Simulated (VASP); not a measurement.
**TiTeSe under changes of volume**

One of the cells (26.530 Å³/atom); the others are scaled copies at fixed shape and fractional positions:

```
Te Se Ti
1.0
     3.70953    0.00000    0.00000
    -1.85477    3.21255    0.00000
     0.00000    0.00000    6.67869
Te Se Ti
1 1 1
Cartesian
  1.8548 1.0709 1.6808
  0.0000 2.1417 5.1400
  0.0000 0.0000 6.5365
```

The cell comes from a database or a generator and needn't be the stable form of this composition.

- Program: VASP 6.6.1
- Functional: PBE
- Potentials or basis: VASP PAW PBE potentials, release 64 (Te, Se, Ti_sv)
- Cutoff: 520 eV
- k mesh: 8 × 8 × 4
- Occupations: fermi-dirac, width 0.05 eV
- Spin: no spin polarisation

```tsv
volume (Å³/atom)	energy over the lowest point (meV/atom)	pressure (GPa)	largest force (eV/Å)
24.449	25.82	5.2	0.844
24.970	11.84	3.4	0.613
25.490	3.21	1.9	0.398
26.530	0.00	-0.8	0.070
27.050	4.52	-2.0	0.228
27.571	?	?	?
```

Problem. What does the run at 27.571 Å³/atom give?

Solution. Energy over the lowest point 12.60 meV/atom; pressure -3.0 GPa; largest force 0.388 eV/Å.

Worked out: A Birch-Murnaghan fit of order 3 (a polynomial in V^(-2/3)) to the other rows has its minimum at 26.20 Å³/atom with B0 = V·E''(V) = 65 GPa and B' = 4.0 at fixed shape and positions, which overstates the stiffness. It gives 12.64 meV/atom at 27.571 Å³/atom, against the run's 12.60, and -dE/dV = -3.0 GPa, against -3.0.

Energies are extrapolated to zero smearing.

Caveats: this functional lacks dispersion, which binds the layers, so the pressure and a relaxed spacing across them are unreliable.

Cost: 6 timed runs behind this (PBE equation of state; inputs of 3 atoms) took 44 to 65 s of wall time each (median 52 s), on one MPI rank of Intel Xeon Platinum 8488C (Sapphire Rapids). Launch command: `mpirun -np 1 vasp_std > vasp.out`. The hosts were shared, so the times are rough.
